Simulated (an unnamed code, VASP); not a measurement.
# Cross-check of SnPHO3 between VASP and the unnamed code

One calculation is typed for both programs; each brings its own data sets. How far apart do they land? The cell is taken from a series of runs on this material, whose earlier steps may have relaxed, scaled, displaced or heated it; both programs get it as it stands.

Calculated with the unnamed code; plane waves, with VASP 6.6.1 beside it; LDA, PBEsol and r2SCAN.

## Step 1: Set-up

Symmetry: Cc, No. 9, monoclinic system. The conventional cell has a = 7.076 Å, b = 12.347 Å, c = 4.682 Å, α = 90.00°, β = 120.93°, γ = 90.00°. Sn has 3 O at 2.17 to 2.24 Å nearest. Nearest to H lie 1 P at 1.41 Å. Nearest to P lie 1 H at 1.41 Å and 3 O at 1.54 to 1.55 Å. Nearest to O lie 1 P at 1.54 Å and 1 Sn at 2.24 Å. Nearest to O lie 1 P at 1.54 Å and 1 Sn at 2.17 Å. O has 1 P at 1.55 Å and 1 Sn at 2.19 Å nearest. Farther neighbours and most contacts between anions are not listed.

As a file:

```cif
data_structure
_symmetry_space_group_name_H-M 'Cc'
_symmetry_Int_Tables_number 9
_cell_length_a 7.0757
_cell_length_b 12.3468
_cell_length_c 4.6819
_cell_angle_alpha 90.000
_cell_angle_beta 120.930
_cell_angle_gamma 90.000
_cell_volume 350.86
loop_
_atom_site_label
_atom_site_type_symbol
_atom_site_symmetry_multiplicity
_atom_site_Wyckoff_symbol
_atom_site_fract_x
_atom_site_fract_y
_atom_site_fract_z
_atom_site_occupancy
Sn1 Sn 4 a 0.10387 0.86149 0.05869 1
H1 H 4 a 0.64275 0.94471 0.10307 1
P1 P 4 a 0.49784 0.86354 0.89107 1
O1 O 4 a 0.31514 0.92218 0.58094 1
O2 O 4 a 0.64560 0.78876 0.82601 1
O3 O 4 a 0.40443 0.80330 0.08335 1
```

## Step 2: VASP: single point, LDA

A single point takes one fixed geometry, so differences don't come from the geometry; what else differs is listed under the comparison.

Lines of VASP's logs that name or quote its potential files are left out.

INCAR

```
SYSTEM = SnPHO3
PREC = Accurate
ENCUT = 600
EDIFF = 1E-06
NELM = 120
ISMEAR = 0
SIGMA = 0.01
LREAL = .FALSE.
ALGO = Normal
GGA = PW92
NBANDS = 50
LORBIT = 11
LWAVE = .FALSE.
LCHARG = .FALSE.
ISIF = 2
LASPH = .TRUE.
GGA_COMPAT = .FALSE.
EFERMI = MIDGAP
KPAR = 2
```

POSCAR

```
SnPHO3
1.0
    3.5378500000     -6.1734000000      0.0000000000
    3.5378500000      6.1734000000      0.0000000000
   -2.4064519505      0.0000000000      4.0161146174
Sn H P O
2 2 2 6
Direct
    0.0346348397      0.7576168482      0.9413116492
    0.7576168482      0.0346348397      0.4413116492
    0.4125363365      0.3019608886      0.8969282820
    0.3019608886      0.4125363365      0.3969282820
    0.6386177545      0.3656956079      0.1089343280
    0.3656956079      0.6386177545      0.6089343280
    0.7626875130      0.6070401173      0.4190579079
    0.6070401173      0.7626875130      0.9190579079
    0.5656347291      0.1431609431      0.1739910490
    0.1431609431      0.5656347291      0.6739910490
    0.7922713772      0.3988630448      0.9166467840
    0.3988630448      0.7922713772      0.4166467840
```

KPOINTS

```
Automatic mesh
0
Gamma
4 4 6
0 0 0
```

The projector-augmented-wave data sets are Sn_d, H, P and O (LDA family, release 64).

The run is started by

```
$ mpirun -np 2 vasp_std
```

Numbers of over 12 decimals in the logs are rounded to 6 here.

Log:

```text
[banner, memory and clock lines left out]
running    2 mpi-ranks, on    1 nodes
 distrk:  each k-point on    1 cores,    2 groups
 distr:  one band on    1 cores,    1 groups

 POSCAR found type information on POSCAR SnH P O
 POSCAR found :  4 types and      12 ions
|                                                                             |
|               ----> ADVICE to this user running VASP <----                  |
|                                                                             |
|     You enforced a specific xc type in the INCAR file but a different       |
|     [... a line on the potential file left out ...]
|     I HOPE YOU KNOW WHAT YOU ARE DOING!                                     |
|                                                                             |

 LDA part: xc-table for (Slater(with rela. corr.)+PW92), standard interpolation
 POSCAR, INCAR and KPOINTS ok, starting setup
 FFT: planning ... GRIDC
 FFT: planning ... GRID_SOFT
 FFT: planning ... GRID
 WAVECAR not read
 entering main loop
       N       E                     dE             d eps       ncg     rms          rms(c)
DAV:   1     0.997683383745E+03    0.99768E+03   -0.38073E+04  3724   0.202E+03
DAV:   2     0.987747166094E+02   -0.89891E+03   -0.85055E+03  3736   0.602E+02
DAV:   3    -0.778055211143E+02   -0.17658E+03   -0.17149E+03  3860   0.217E+02
DAV:   4    -0.901955407401E+02   -0.12390E+02   -0.12254E+02  4144   0.629E+01
DAV:   5    -0.906429272780E+02   -0.44739E+00   -0.44617E+00  4384   0.124E+01    0.291E+01
DAV:   6    -0.810652491719E+02    0.95777E+01   -0.36787E+01  5420   0.369E+01    0.164E+01
DAV:   7    -0.809189645764E+02    0.14628E+00   -0.29583E+00  4512   0.879E+00    0.501E+00
DAV:   8    -0.807822242306E+02    0.13674E+00   -0.33864E-01  4342   0.318E+00    0.200E+00
DAV:   9    -0.807510707895E+02    0.31153E-01   -0.59860E-02  5088   0.189E+00    0.355E-01
DAV:  10    -0.807511499998E+02   -0.79210E-04   -0.95228E-03  4492   0.662E-01    0.170E-01
DAV:  11    -0.807512515949E+02   -0.10160E-03   -0.15900E-03  5192   0.235E-01    0.104E-01
DAV:  12    -0.807512533866E+02   -0.17917E-05   -0.46544E-04  4748   0.181E-01    0.390E-02
DAV:  13    -0.807512577251E+02   -0.43384E-05   -0.78318E-05  4264   0.572E-02    0.208E-02
DAV:  14    -0.807512561460E+02    0.15791E-05   -0.44326E-05  4712   0.401E-02    0.104E-02
DAV:  15    -0.807512566757E+02   -0.52968E-06   -0.65787E-06  4608   0.188E-02
   1 F= -.80751257E+02 E0= -.80751257E+02  d E =0.000000E+00
```

OUTCAR, selected parts (step 2):

```text
ion  position               nearest neighbor table
   1  0.035  0.758  0.941-  10 2.17  11 2.19   7 2.24  12 2.80   5 3.26
   2  0.758  0.035  0.441-   9 2.17  12 2.19   8 2.24  11 2.80   6 3.26
   3  0.413  0.302  0.897-   5 1.41
   4  0.302  0.413  0.397-   6 1.41
   5  0.639  0.366  0.109-   3 1.41   9 1.54   7 1.54  11 1.55   1 3.26
   6  0.366  0.639  0.609-   4 1.41  10 1.54   8 1.54  12 1.55   2 3.26
   7  0.763  0.607  0.419-   5 1.54   1 2.24
   8  0.607  0.763  0.919-   6 1.54   2 2.24
   9  0.566  0.143  0.174-   5 1.54   2 2.17
  10  0.143  0.566  0.674-   6 1.54   1 2.17
  11  0.792  0.399  0.917-   5 1.55   1 2.19   2 2.80
  12  0.399  0.792  0.417-   6 1.55   2 2.19   1 2.80

  LATTYP: Found a base centered monoclinic cell.
 ALAT       =     7.0757000000
 B/A-ratio  =     1.7449580960
 C/A-ratio  =     0.6616871829
 COS(beta)  =    -0.5139904634

 Subroutine GETGRP returns: Found  2 space group operations
 (whereof  1 operations were pure point group operations)

The static configuration has the point symmetry C_1 .
 The point group associated with its full space group is C_1h.

 Found     34 irreducible k-points:

   k-points           NKPTS =     34   k-points in BZ     NKDIM =     34   number of bands    NBANDS=     50

   dimension x,y,z NGX =    60 NGY =   60 NGZ =   40
   dimension x,y,z NGXF=   120 NGYF=  120 NGZF=   80

   ENCUT  =  600.0 eV  44.10 Ry    6.64 a.u.  14.21 14.21  9.35*2*pi/ulx,y,z

   NELECT =      76.0000    total number of electrons

 k-points in reciprocal lattice and weights: Automatic mesh
   0.00000000  0.00000000  0.00000000       0.010
   0.25000000  0.00000000  0.00000000       0.042
   0.50000000  0.00000000  0.00000000       0.021
   0.25000000  0.25000000  0.00000000       0.021
   0.50000000  0.25000000  0.00000000       0.042
  -0.25000000  0.25000000  0.00000000       0.021
   0.50000000  0.50000000  0.00000000       0.010
   0.00000000  0.00000000  0.16666667       0.021
   0.25000000  0.00000000  0.16666667       0.042
[...]
-0.25000000  0.25000000  0.50000000       0.021
   0.50000000  0.50000000  0.50000000       0.010

 average (electrostatic) potential at core
       1-102.9846       2-102.9846       3 -33.5261       4 -33.5261       5 -87.9256
       6 -87.9256       7 -73.1444       8 -73.1444       9 -73.2944      10 -73.2944
      11 -73.3315      12 -73.3315

 E-fermi :   4.0760

 k-point     1 :       0.0000    0.0000    0.0000
  band No.  band energies     occupation
    ...
     34       0.3192      2.00000
     35       0.6350      2.00000
     36       0.6823      2.00000
     37       1.5637      2.00000
     38       2.3488      2.00000
     39       5.9742      0.00000
     40       7.2418      0.00000
     41       7.3028      0.00000
     42       7.4918      0.00000
     43       7.6975      0.00000
    ...

 k-point     2 :       0.2500    0.0000    0.0000
  band No.  band energies     occupation
    ...
     34       0.4787      2.00000
     35       0.5868      2.00000
     36       0.6514      2.00000
     37       1.5287      2.00000
     38       2.2294      2.00000
     39       6.2116      0.00000
     40       7.0194      0.00000
     41       7.2081      0.00000
     42       7.5162      0.00000
     43       7.9871      0.00000
    ...

 k-point     3 :       0.5000    0.0000    0.0000
  band No.  band energies     occupation
    ...
     34       0.4349      2.00000
     35       0.5687      2.00000
     36       0.7004      2.00000
     37       1.4681      2.00000
     38       2.1077      2.00000
     39       6.5440      0.00000
     40       6.7549      0.00000
     41       7.1989      0.00000
     42       7.7244      0.00000
     43       7.9560      0.00000
    ...

  Total       -5.3024722     -5.3393667     -4.7449553      0.0000000      0.0000000     -0.0673685
  in kB      -48.4271661    -48.7641212    -43.3353974      0.0000000      0.0000000     -0.6152722
  external PRESSURE =     -46.8422283 kB  Pullay stress =       0.0000000 kB

  energy-cutoff  :      600.00
  volume of cell :      175.43
      direct lattice vectors                 reciprocal lattice vectors
     3.537850000 -6.173400000  0.000000000     0.141328773 -0.080992646  0.084684063
     3.537850000  6.173400000  0.000000000     0.141328773  0.080992646  0.084684063
    -2.406451951  0.000000000  4.016114617     0.000000000  0.000000000  0.248996878

 POSITION                                       TOTAL-FORCE (eV/Angst)
 -----------------------------------------------------------------------------------
      0.53765      4.46326      3.78042        -0.265215     -0.340722     -0.359926
      1.74087     -4.46326      1.77236        -0.265215      0.340722     -0.359926
      0.36937     -0.68263      3.60217        -0.010389      0.073206     -0.037892
      1.57260      0.68263      1.59411        -0.010389     -0.073206     -0.037892
      3.29096     -1.68486      0.43749         0.206924     -0.431408      0.326663
      2.08774      1.68486      2.44555         0.206924      0.431408      0.326663
      3.83745     -0.96087      1.68298        -0.186262     -0.389042     -0.239545
      2.63422      0.96087      3.69104        -0.186262      0.389042     -0.239545
      2.08891     -2.60810      0.69877         0.428193      0.086250      0.024860
      0.88569      2.60810      2.70683         0.428193     -0.086250      0.024860
      2.00819     -2.42867      3.68136        -0.173251      0.329043      0.285840
      3.21141      2.42867      1.67330        -0.173251     -0.329043      0.285840
 -----------------------------------------------------------------------------------
    total drift:                               -0.000539     -0.000000     -0.000183

  FREE ENERGIE OF THE ION-ELECTRON SYSTEM (eV)
  ---------------------------------------------------
  free  energy   TOTEN  =       -80.7512566757 eV

  energy  without entropy=      -80.7512566757  energy(sigma->0) =      -80.75125668

 total charge
# of ion       s       p       d       tot
------------------------------------------
    1        1.368   0.623  10.045  12.036
    2        1.368   0.623  10.045  12.036
    3        0.580   0.024   0.000   0.604
    4        0.580   0.024   0.000   0.604
    5        0.937   1.517   0.000   2.455
    6        0.937   1.517   0.000   2.455
    7        1.558   3.543   0.000   5.101
    8        1.558   3.543   0.000   5.101
    9        1.555   3.560   0.000   5.115
   10        1.555   3.560   0.000   5.115
   11        1.557   3.538   0.000   5.096
   12        1.557   3.538   0.000   5.096
--------------------------------------------------
tot         15.110  25.612  20.090  60.812

[... 3 further parts left out ...]
```

The run ends at a pressure of -4.68 GPa, with forces up to 0.58 eV/Å.

## Step 3: unnamed code: single point, LDA

The unnamed code runs on its PAW soft_1 files.

The same cell, functional (in two slightly different forms) and mesh now go to the unnamed code, which takes its cutoff from its data sets.

input.yaml

```yaml
crystal:
  lattice:
    - [3.53785, -6.1734, 0.0]
    - [3.53785, 6.1734, 0.0]
    - [-2.4064519505, 0.0, 4.0161146174]
  atoms:
    - { symbol: Sn, position: [0.0346348397, 0.7576168482, 0.9413116492] }
    - { symbol: Sn, position: [0.7576168482, 0.0346348397, 0.4413116492] }
    - { symbol: H, position: [0.4125363365, 0.3019608886, 0.896928282] }
    - { symbol: H, position: [0.3019608886, 0.4125363365, 0.396928282] }
    - { symbol: P, position: [0.6386177545, 0.3656956079, 0.108934328] }
    - { symbol: P, position: [0.3656956079, 0.6386177545, 0.608934328] }
    - { symbol: O, position: [0.762687513, 0.6070401173, 0.4190579079] }
    - { symbol: O, position: [0.6070401173, 0.762687513, 0.9190579079] }
    - { symbol: O, position: [0.5656347291, 0.1431609431, 0.173991049] }
    - { symbol: O, position: [0.1431609431, 0.5656347291, 0.673991049] }
    - { symbol: O, position: [0.7922713772, 0.3988630448, 0.916646784] }
    - { symbol: O, position: [0.3988630448, 0.7922713772, 0.416646784] }
kpoints:
  mp_grid: { grid: [4, 4, 6] }
  band_path:
    path:
      - [0.0, 0.0, 0.0]
      - [0.0, 0.0, -0.5]
      - [-0.48091929, 0.48091929, -0.5]
      - [0.48091929, 0.51908071, -0.5]
      - [0.5, 0.5, -0.5]
      - [-0.5, 0.5, 0.0]
      - [0.0, 0.5, -0.5]
      - [0.0, 0.5, 0.0]
      - [0.1, 0.1, -0.1]
      - [0.0, 0.0, -0.45]
    npoints: 1
hamiltonian:
  xc: lda
  pseudopotentials: { kind: paw, paw: { folder: soft_1 }, xc_functional: pbe }
scf:
  occupations: { method: fixed }
  n_extra_bands: 8
output:
  eigenvalues: true
  forces: true
  stress: true
```

The run is started by

```
$ dft run input.yaml --threads 2 --pin off --max-ram 92160MiB --backend cuda --events-out ev --progress --plain --runs-dir out --devices 1 --max-vram 13GiB
```

Log:

```text
scf.n_extra_bands = 8 over 38 filled bands (N_el = 76.0): the run solves 46 bands
GPUs: using 1 of 1 available (devices: 1).
Engine: dft, x86_64-unknown-linux-gnu
Pseudopotentials: kind: paw
Pseudopotential: Sn, paw, valence charge 14, recommended cutoff 420 eV (normal), soft_1/Sn.paw
Pseudopotential: H, paw, valence charge 1, recommended cutoff 420 eV (normal), soft_1/H.paw
Pseudopotential: P, paw, valence charge 5, recommended cutoff 420 eV (normal), soft_1/P.paw
Pseudopotential: O, paw, valence charge 6, recommended cutoff 420 eV (normal), soft_1/O.paw
Functional definition: SPW92
  exchange = slater_x
  correlation = pw_c
device memory: the entry about to start is reckoned to put 2.8 GiB on a device that reports 44.7 GiB free (of which the cap on the GPU budget leaves the run 13.0 GiB)
GPU FFT provider: cuFFT
GPU libraries: cuBLAS 13.8.2, cuFFT 12.4.0, cuSOLVER 12.3.4
Crystal: 12 atoms, lattice volume = 175.428 Å³
Basis set: ecut = 420 eV, 3423 PW (Γ)
Bands: 46, of which v1, the nominal top of the filled ones, is band 38 counted from 1 (37 counted from 0)
Symmetry: 2 space group operations
Space group: Cc (ITA 9), of the structure as read, at distance tolerance 5.6e-5 Å
k-points: 34 of 96 (time reversal used)
Non-local potential: Sn, projectors of the file, l = 0: 2, l = 1: 2, l = 2: 2, l = 3: 1
Non-local potential: H, projectors of the file, l = 0: 2, l = 1: 1
Non-local potential: P, projectors of the file, l = 0: 2, l = 1: 2, l = 2: 1
Non-local potential: O, projectors of the file, l = 0: 2, l = 1: 2, l = 2: 1
PAW form: soft (Blöchl's): semilocal exchange-correlation on the pseudo side does not see the compensation charge
PAW frozen core: Sn, regenerated for the run's functional, and the local potential with it (the file was generated under x = pbe(κ = 0.804, μ = 0.219515), c = pbe(β = 0.066725))
PAW frozen core: P, regenerated for the run's functional, and the local potential with it (the file was generated under x = pbe(κ = 0.804, μ = 0.219515), c = pbe(β = 0.066725))
PAW frozen core: O, regenerated for the run's functional, and the local potential with it (the file was generated under x = pbe(κ = 0.804, μ = 0.219515), c = pbe(β = 0.066725))
PAW one-centre angular grid: Sn, 590 points (default); XC on 64 Gauss nodes
PAW one-centre angular grid: H, 110 points (default); XC on 64 Gauss nodes
PAW one-centre angular grid: P, 110 points (default); XC on 64 Gauss nodes
PAW one-centre angular grid: O, 110 points (default); XC on 64 Gauss nodes
Initial density: superposition of atomic densities (chi_scale 0.1, normalization cell, long waves kept (reshape's long-wave potential 0.29 eV rms))
Initial wavefunctions: pseudopotential atomic-orbital guess
GPU buffer pool allocated for 73728 grid points (all kernels)
GPU transforms: local potential and band sums: pruned to the plane-wave sphere, on 48×48×32
Functional: x = slater, c = lda
SCF iter   1: F=—  HF=-16579.860497 eV  |F-HF|=—  |Δ(HF+E_count)|=         —  Δρ=7.10e-2  dr2=8.07e0  ethr=3.10e-3  ⟨swp⟩=5.1  Hψ=6253  notcnv=0  defer=170
preconditioner: auto → Resta (q_TF=auto, 2.373 Å⁻¹)  ε∞=3.1  [insulator: Δε(μ)=3.812 eV  Ē_g=16.672 eV  n_scr=42 (ndim 8)  ℏωp=24.4 eV  f_vac=0.044  ε∞_Penn≈3.1]
SCF iter   2: F=—  HF=-16577.597982 eV  |F-HF|=—  |Δ(HF+E_count)|=    2.26e0  Δρ=3.38e-2  dr2=1.57e0  ethr=3.10e-3  ⟨swp⟩=3.0  Hψ=3410  notcnv=0  defer=196
SCF iter   3: F=—  HF=-16577.127386 eV  |F-HF|=—  |Δ(HF+E_count)|=   4.71e-1  Δρ=1.36e-2  dr2=2.97e-1  ethr=2.07e-3  ⟨swp⟩=3.9  Hψ=3166  notcnv=0  defer=200
SCF iter   4: F=—  HF=-16577.050131 eV  |F-HF|=—  |Δ(HF+E_count)|=   7.73e-2  Δρ=3.29e-3  dr2=1.67e-2  ethr=3.90e-4  ⟨swp⟩=2.6  Hψ=2603  notcnv=0  defer=204
SCF iter   5: F=—  HF=-16577.048141 eV  |F-HF|=—  |Δ(HF+E_count)|=   1.99e-3  Δρ=1.22e-3  dr2=2.42e-3  ethr=2.19e-5  ⟨swp⟩=3.0  Hψ=2462  notcnv=0  defer=204
SCF iter   6: F=—  HF=-16577.048350 eV  |F-HF|=—  |Δ(HF+E_count)|=   2.09e-4  Δρ=7.83e-4  dr2=9.43e-4  ethr=3.19e-6  ⟨swp⟩=2.8  Hψ=2517  notcnv=0  defer=204
SCF iter   7: F=—  HF=-16577.048235 eV  |F-HF|=—  |Δ(HF+E_count)|=   1.15e-4  Δρ=1.60e-4  dr2=5.15e-5  ethr=1.24e-6  ⟨swp⟩=2.0  Hψ=2114  notcnv=0  defer=200
SCF iter   8: F=—  HF=-16577.048450 eV  |F-HF|=—  |Δ(HF+E_count)|=   2.16e-4  Δρ=4.04e-5  dr2=3.49e-6  ethr=6.77e-8  ⟨swp⟩=2.0  Hψ=2229  notcnv=0  defer=181
SCF iter   9: F=—  HF=-16577.048452 eV  |F-HF|=—  |Δ(HF+E_count)|=   1.90e-6  Δρ=2.63e-5  dr2=9.83e-7  ethr=4.60e-9  ⟨swp⟩=2.1  Hψ=2368  notcnv=0  defer=181
SCF iter  10: F=—  HF=-16577.048452 eV  |F-HF|=—  |Δ(HF+E_count)|=   1.23e-7  Δρ=1.02e-5  dr2=1.56e-7  ethr=1.29e-9  ⟨swp⟩=2.8  Hψ=2461  notcnv=0  defer=178
SCF iter  11: F=-16577.048452 eV  HF=-16577.048452 eV  |F-HF|=1.78e-9  |Δ(HF+E_count)|=   1.22e-8  Δρ=2.23e-6  dr2=9.21e-9  ethr=1.32e-10  ⟨swp⟩=17.4  Hψ=9191  notcnv=0
SCF 1 converged in 11 iterations: F = -16577.048452 eV  dr2 = 9.21e-9
  greatest PAW one-centre occupation: 0.994 electrons in one spin orbital (limit 2), on the Sn atom at site 1 (counted from 0), in its partial waves of l = 2
device memory: the entry about to start is reckoned to put 1.9 GiB on a device that reports 39.0 GiB free (of which the cap on the GPU budget leaves the run 13.0 GiB)
NSCF: frozen V_eff on 10 k-points
SCF converged after 11 iterations
Free energy (F): -16577.048452 eV
Harris-Foulkes:  -16577.048452 eV  (|F-HF|=1.78e-9)
Internal energy: -16577.048452 eV  (E = F + TS)
E sigma→0 (E₀):  -16577.048452 eV
Fermi energy:    4.160101 eV
--- Per-component energies (eV) ---
  E_band       = -487.032090
  E_kinetic    = 1524.612404
  E_local      = -6102.755331  (includes V_loc(G=0)·N_el)
  E_nonlocal   = 689.188373
  E_hartree    = 2593.023638
  E_xc         = -835.244585
  E_vxc        = -851.785906  (∫ρ·V_xc dr)
  E_paw        = -10419.149060  (= ΣΔE_a)
  E_vpaw       = -932.343345  (= ΣTr[D̂ρ^β])
  E_aug_tail   = 0.003271  (compensation charges beyond the density's cutoff)
  E_ewald      = -4028.393175
  E_core_change = 1.666014  (= ΣΔE_core)
  E_smearing   = -0.000000  (= −TS)
  E_closure    = 0.000000  (closes the sum)
  Σ components = -16577.048452   (vs F -16577.048452, Δ=0.00e0)
--- Forces (eV/Å), atoms counted from 1 ---
  atom   1  Sn    -0.30503172    -0.38070835    -0.40528366
  atom   2  Sn    -0.30503172     0.38070835    -0.40528366
  atom   3  H     -0.02905492     0.10844962    -0.06702926
  atom   4  H     -0.02905492    -0.10844962    -0.06702926
  atom   5  P      0.22808342    -0.41960798     0.32532894
  atom   6  P      0.22808342     0.41960798     0.32532894
  atom   7  O     -0.14053409    -0.33511153    -0.14494941
  atom   8  O     -0.14053409     0.33511153    -0.14494941
  atom   9  O      0.32605391     0.00509241     0.05293377
  atom  10  O      0.32605391    -0.00509241     0.05293377
  atom  11  O     -0.07951773     0.29087309     0.23900152
  atom  12  O     -0.07951773    -0.29087309     0.23900152
  max |Σ_I F_I| component: 3.80e-6 eV/Å
--- Stress (GPa, compression-positive) ---
       -4.370107      -0.000000      -0.096666
       -0.000000      -4.403672      -0.000000
       -0.096667      -0.000000      -3.923525
  P = ⅓ Tr σ = -4.2324 GPa (-42.324 kbar)
--- Band table (eV; the first three rows and the last of 34) ---
  k-point 0: bands = [... 34 lower, 2.4971, 2.5368, 3.3962, 4.1601, 7.8247, 9.0764, 9.1447, 9.3361, ... 4 higher]
  k-point 1: bands = [... 34 lower, 2.4444, 2.6516, 3.2941, 4.0144, 7.8674, 8.8220, 9.0387, 9.6629, ... 4 higher]
  k-point 2: bands = [... 34 lower, 2.5106, 2.9147, 3.1210, 3.7327, 7.7241, 8.1015, 9.2489, 9.6249, ... 4 higher]
  k-point 33: bands = [... 34 lower, 2.8355, 2.8355, 3.3940, 3.3940, 7.6978, 7.6978, 9.0400, 9.0400, ... 4 higher]
```

Elapsed: 13 s, on 1 × NVIDIA H100 80GB HBM3 (shared by up to 6 runs) with 2 threads of AMD EPYC 7R13 (Zen 3), shared host; peak memory 0.96 GiB.

(Continued in part 2 of 2.)

[Lines on the potential files, build, host, timing and source positions are cut from VASP's logs without a mark.]

[Logs are printed without paths, hosts, clocks, repeated set-up lines and the standing remarks that a program may print on its own settings, such as how far it seeks lower states.]

[Hosts, paths, dates, database ids (printed as entryN), source tags and the programs' standing remarks are cut or masked in the printed files.]

[VASP runs that did not converge can be left out without a line of their own.]
